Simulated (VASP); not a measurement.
Input of a VASP 6.6.1 run:

Contents of INCAR:

```
SYSTEM = TbHg
PREC = Accurate
ENCUT = 520
EDIFF = 1E-7
ISMEAR = -1
SIGMA = 0.0924
LREAL = .False.
LASPH = .True.
NELM = 150
ALGO = Normal
ISIF = 2
LWAVE = .False.
LCHARG = .True.
ISPIN = 2
MAGMOM = 6.3 6.3 0 0
LORBIT = 11
LMAXMIX = 6
LDAU = .True.
LDAUTYPE = 2
LDAUL = 3 -1
LDAUU = 4 0
LDAUJ = 0 0
LDAUPRINT = 1
GGA = PE
LELF = .True.
LVHAR = .True.
NBANDS = 43
```

Contents of KPOINTS:

```
regular mesh
0
Gamma
  5 5 3
  0 0 0
```

The input POSCAR:

```
TbHg
1.0
    3.6959439000      0.0000000000      0.0000000000
    0.0000000000      3.6959439000      0.0000000000
    0.0000000000      0.0000000000      7.3918878000
Tb Hg
2 2
Direct
    0.5000000000      0.5000000000      0.2500000000
    0.5000000000      0.5000000000      0.7500000000
    0.0000000000      0.0000000000      0.0000000000
    0.0000000000      0.0000000000      0.5000000000
```

Potentials or basis: VASP PAW PBE potentials, release 64 (Tb, Hg).

Command:

```sh
$ cat potpaw_PBE.64/Tb/POTCAR potpaw_PBE.64/Hg/POTCAR > POTCAR
$ mpirun -np 1 vasp_std > vasp.out
```

Question: What does it give for the net moment?

Answer: 13.41 μB per cell.

Question: Predict the site moments.

Answer: Tb +6.13; Hg +0.04 μB.

Stress tensor (GPa, compression positive):
```
2.37 0.00 0.00
0.00 2.37 0.00
0.00 0.00 2.83
```

Caveat: the magnetic or orbital state may not be the lowest. The run has no spin-orbit coupling, so splittings on Hg, Tb are missing.

The PBE+U single point behind this (4 atoms in its input) took 5.2 min on one MPI rank of Intel Xeon Platinum 8488C (Sapphire Rapids). The host was shared with other jobs, which can slow a run.
